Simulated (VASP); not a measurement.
# GeTePb2Se2 (P3m1) in VASP: settings compared, part 2 of 2

VASP 6.6.1. Earlier steps stand in the parts before.

### 3 Single point, LDA

The input, INCAR:

```
PREC = Accurate
ENCUT = 520
EDIFF = 1E-6
ISMEAR = 0
SIGMA = 0.01
LREAL = F
LASPH = T
NELM = 80
ALGO = Normal
ISIF = 2
LWAVE = F
LCHARG = F
GGA = CA
NBANDS = 39
```

The input, KPOINTS:

```
regular mesh
0
Gamma
  6 6 2
```

The input, POSCAR:

```
GeTePb2Se2
1.0
    4.3205260000      0.0000000000      0.0000000000
   -2.1602630000      3.7416850000      0.0000000000
    0.0000000000      0.0000000000     10.8339230000
Ge Te Pb Se
1 1 2 2
Direct
    0.0000000000      0.0000000000      0.0062030000
    0.6666666667      0.3333333333      0.8646540000
    0.6666666667      0.3333333333      0.3133180000
    0.3333333333      0.6666666667      0.6542240000
    0.3333333333      0.6666666667      0.1603670000
    0.0000000000      0.0000000000      0.5012330000
```

Potentials or basis: VASP PAW LDA potentials, release 64 (Ge_d, Te, Pb_d, Se).

Command:

```
> cat potpaw_LDA.64/Ge_d/POTCAR potpaw_LDA.64/Te/POTCAR potpaw_LDA.64/Pb_d/POTCAR potpaw_LDA.64/Se/POTCAR > POTCAR
> mpirun -np 1 vasp_std > vasp.out
```

OUTCAR:

```text
PREC = Accurate
   ENCUT = 520
   EDIFF = 1E-6
   ISMEAR = 0
   LREAL = F
   LASPH = T
   NELM = 80
   ISIF = 2
   GGA = CA

 ion  position               nearest neighbor table
   1  0.000  0.000  0.006-   2 2.93   2 2.93   2 2.93
   2  0.667  0.333  0.865-   1 2.93   1 2.93   1 2.93   4 3.38   4 3.38   4 3.38
   3  0.667  0.333  0.313-   5 2.99   5 2.99   5 2.99   6 3.22   6 3.22   6 3.22
   4  0.333  0.667  0.654-   6 2.99   6 2.99   6 2.99   2 3.38   2 3.38   2 3.38
   5  0.333  0.667  0.160-   3 2.99   3 2.99   3 2.99
   6  0.000  0.000  0.501-   4 2.99   4 2.99   4 2.99   3 3.22   3 3.22   3 3.22

  LATTYP: Found a hexagonal cell.
 ALAT       =     4.3205260000
 C/A-ratio  =     2.5075472292

  Lattice vectors:

 A1 = (   4.3205260000,   0.0000000000,   0.0000000000)
 A2 = (  -2.1602630000,   3.7416850000,   0.0000000000)
 A3 = (   0.0000000000,   0.0000000000,  10.8339230000)

Analysis of symmetry for initial positions (statically):
=====================================================================
 Subroutine PRICEL returns:
[... 172 lines left out ...]
 cond. band min:       5.0704245670   @ k =   0.5000  -0.0000   0.5000
 fundamental gap:      0.4841735753
 Fermi energy:         4.7214764200

 k-point     1 :       0.0000    0.0000    0.0000
  band No.  band energies     occupation
      1     -20.0068      2.00000
      2     -20.0068      2.00000
      3     -20.0029      2.00000
      4     -20.0011      2.00000
      5     -20.0011      2.00000
      6     -12.1223      2.00000
[... 577 lines left out ...]
     38       9.5267      0.00000
     39       9.8513      0.00000

------------------------ aborting loop because EDIFF is reached ----------------------------------------

  FORCE on cell =-STRESS in cart. coord.  units (eV):
  Direction    XX          YY          ZZ          XY          YZ          ZX
  --------------------------------------------------------------------------------------
  -------------------------------------------------------------------------------------
  Total       -4.0056761     -4.0056755     -4.0392640     -0.0000000     -0.0000000      0.0000000
  in kB      -36.6434894    -36.6434840    -36.9507477     -0.0000000     -0.0000000      0.0000000
  external PRESSURE =     -36.7459070 kB  Pullay stress =       0.0000000 kB

 VOLUME and BASIS-vectors are now :
 -----------------------------------------------------------------------------
  energy-cutoff  :      520.00
  volume of cell :      175.14
      direct lattice vectors                 reciprocal lattice vectors
     4.320526000  0.000000000  0.000000000     0.231453300  0.133629635  0.000000000
    -2.160263000  3.741685000  0.000000000     0.000000000  0.267259270  0.000000000
     0.000000000  0.000000000 10.833923000     0.000000000  0.000000000  0.092302668

 POSITION                                       TOTAL-FORCE (eV/Angst)
 -----------------------------------------------------------------------------------
      0.00000      0.00000      0.06720         0.000000      0.000000     -0.078913
      2.16026      1.24723      9.36759         0.000000     -0.000000      0.030168
      2.16026      1.24723      3.39446        -0.000000     -0.000000     -0.088631
     -0.00000      2.49446      7.08781        -0.000000     -0.000000     -0.146153
     -0.00000      2.49446      1.73740         0.000000     -0.000000      0.150612
      0.00000      0.00000      5.43032        -0.000000     -0.000000      0.132917
 -----------------------------------------------------------------------------------
    total drift:                                0.000000      0.000002      0.000902

  FREE ENERGIE OF THE ION-ELECTRON SYSTEM (eV)
  ---------------------------------------------------
  free  energy   TOTEN  =       -27.8023264487 eV

  energy  without entropy=      -27.8023264487  energy(sigma->0) =      -27.80232645
```

OSZICAR:

```text
N       E                     dE             d eps       ncg     rms          rms(c)
DAV:   1     0.630015540765E+03    0.63002E+03   -0.27273E+04  1285   0.215E+03
DAV:   2     0.709731443249E+02   -0.55904E+03   -0.54060E+03  1092   0.634E+02
DAV:   3    -0.223173723366E+02   -0.93291E+02   -0.90314E+02  1385   0.201E+02
DAV:   4    -0.282002919895E+02   -0.58829E+01   -0.58427E+01  1274   0.539E+01
DAV:   5    -0.284190155267E+02   -0.21872E+00   -0.21859E+00  1428   0.111E+01    0.537E+00
DAV:   6    -0.278175067562E+02    0.60151E+00   -0.10792E+00  1586   0.658E+00    0.326E+00
DAV:   7    -0.278083772160E+02    0.91295E-02   -0.35657E-01  1304   0.234E+00    0.156E+00
DAV:   8    -0.278026465818E+02    0.57306E-02   -0.32028E-02  1482   0.119E+00    0.261E-01
DAV:   9    -0.278022780569E+02    0.36852E-03   -0.42811E-03  1287   0.350E-01    0.879E-02
DAV:  10    -0.278023128359E+02   -0.34779E-04   -0.46300E-04  1530   0.109E-01    0.505E-02
DAV:  11    -0.278023268577E+02   -0.14022E-04   -0.43396E-05  1252   0.349E-02    0.172E-02
DAV:  12    -0.278023268856E+02   -0.27909E-07   -0.15052E-05  1507   0.284E-02    0.705E-03
DAV:  13    -0.278023264487E+02    0.43692E-06   -0.22722E-06   939   0.113E-02
   1 F= -.27802326E+02 E0= -.27802326E+02  d E =-.904665E-83
```

stdout:

```text
POSCAR found type information on POSCAR GeTePbSe
 POSCAR found :  4 types and       6 ions
 scaLAPACK will be used
 LDA part: xc-table for (Slater(with rela. corr.)+CA(PZ))
 , standard interpolation
 POSCAR, INCAR and KPOINTS ok, starting setup
 FFT: planning ... GRIDC
 FFT: planning ... GRID_SOFT
 FFT: planning ... GRID
 WAVECAR not read
 entering main loop
```

Wall time 87 s (1 thread of AMD EPYC 7R13 (Zen 3), shared host); peak memory 0.26 GiB.

What came out:

```
Free energy            : -27.8023 eV
Pressure               : -3.7 GPa
Largest force          : 0.151 eV/Å
Band gap on the k mesh : 0.48 eV, direct
```

Forces on the atoms (eV/Å):
```
Ge   0.000  0.000 -0.079
Te   0.000  0.000  0.030
Pb   0.000  0.000 -0.089
Pb   0.000  0.000 -0.146
Se   0.000  0.000  0.151
Se   0.000  0.000  0.133
```

Caveat: spin-orbit coupling is left out, which as a rule narrows the gap of such compounds by several tenths of an eV. A k mesh can miss the band edges.

### 4 Single point, r2SCAN

POSCAR is that of step 3.

The input, INCAR.step1:

```
  ALGO = Normal
  EDIFF = 1E-4
  ENCUT = 520
  GGA = PE
  ISMEAR = 0
  LASPH = True
  LCHARG = False
  LREAL = False
  LWAVE = True
  NBANDS = 39
  NELM = 100
  PREC = Accurate
  SIGMA = 0.01
```

The input, INCAR.step2:

```
  ALGO = Normal
  EDIFF = 1E-6
  ENCUT = 520
  ISIF = 2
  ISMEAR = 0
  ISTART = 1
  LASPH = True
  LCHARG = False
  LMIXTAU = True
  LREAL = False
  LWAVE = False
  METAGGA = R2SCAN
  NBANDS = 39
  NELM = 100
  PREC = Accurate
  SIGMA = 0.01
```

The input, KPOINTS:

```
k-points
0
Gamma
  6 6 2
```

Potentials or basis: VASP PAW PBE potentials, release 64 (Ge_d, Te, Pb_d, Se).

Command:

```
> cat potpaw_PBE.64/Ge_d/POTCAR potpaw_PBE.64/Te/POTCAR potpaw_PBE.64/Pb_d/POTCAR potpaw_PBE.64/Se/POTCAR > POTCAR
> cp INCAR.step1 INCAR
> mpirun -np 1 vasp_std > vasp.out
> cp INCAR.step2 INCAR
> mpirun -np 1 vasp_std > vasp.out
```

Run time: 3.7 min. Hardware: 1 thread of Intel Xeon Platinum 8488C (Sapphire Rapids), shared host; peak memory 0.37 GiB.

Results (log left out):

```yaml
Free_energy: -183.0229 eV
Pressure: -0.6 GPa
Largest_force: 0.168 eV/Å
Band_gap_on_the_k_mesh: 0.79 eV, direct
```

Forces in eV/Å, atoms in the order of the input:
```
Ge   0.000  0.000 -0.105
Te   0.000  0.000  0.019
Pb   0.000  0.000 -0.090
Pb   0.000  0.000 -0.117
Se   0.000  0.000  0.168
Se   0.000  0.000  0.124
```

Levels at points of the mesh, in eV from the valence-band top:
```
           k point  band 28  band 29  band 30  band 31  band 32  band 33
(0.00, 0.00, 0.00)    -1.22    -0.58    -0.35     1.48     1.95     1.95
(0.50, 0.00, 0.00)    -1.80    -1.44    -1.24     2.16     2.27     2.68
(0.00, 0.00, 0.50)    -1.19    -1.01    -0.05     1.03     1.67     1.67
(0.50, 0.00, 0.50)    -1.41    -1.40     0.00     0.79     1.59     1.80
```

Caveat: the PAW data sets were made with another functional, which shifts forces and pressure a little; spin-orbit coupling is left out, which as a rule narrows the gap of such compounds by several tenths of an eV.

### 5 The runs side by side

| level | potentials or basis | gap on the mesh (eV) | pressure (GPa) | largest force (eV/Å) |
| --- | --- | --- | --- | --- |
| PBEsol | VASP PAW PBE potentials, release 64 (Ge_d, Te, Pb_d, Se) | 0.50 | -2.4 | 0.10 |
| LDA | VASP PAW LDA potentials, release 64 (Ge_d, Te, Pb_d, Se) | 0.48 | -3.7 | 0.15 |
| r2SCAN | VASP PAW PBE potentials, release 64 (Ge_d, Te, Pb_d, Se) | 0.79 | -0.6 | 0.17 |

Alike in all rows: task single point; no spin polarisation; cell as given; k mesh 6 × 6 × 2; cutoff (eV) 520; smearing gaussian 0.01 eV.

Caveats: spin-orbit coupling is left out, which as a rule narrows the gap of such compounds by several tenths of an eV; the PAW data sets were made with another functional, which shifts forces and pressure a little (some runs).

Absolute energies hang on the potentials; compare differences alone.
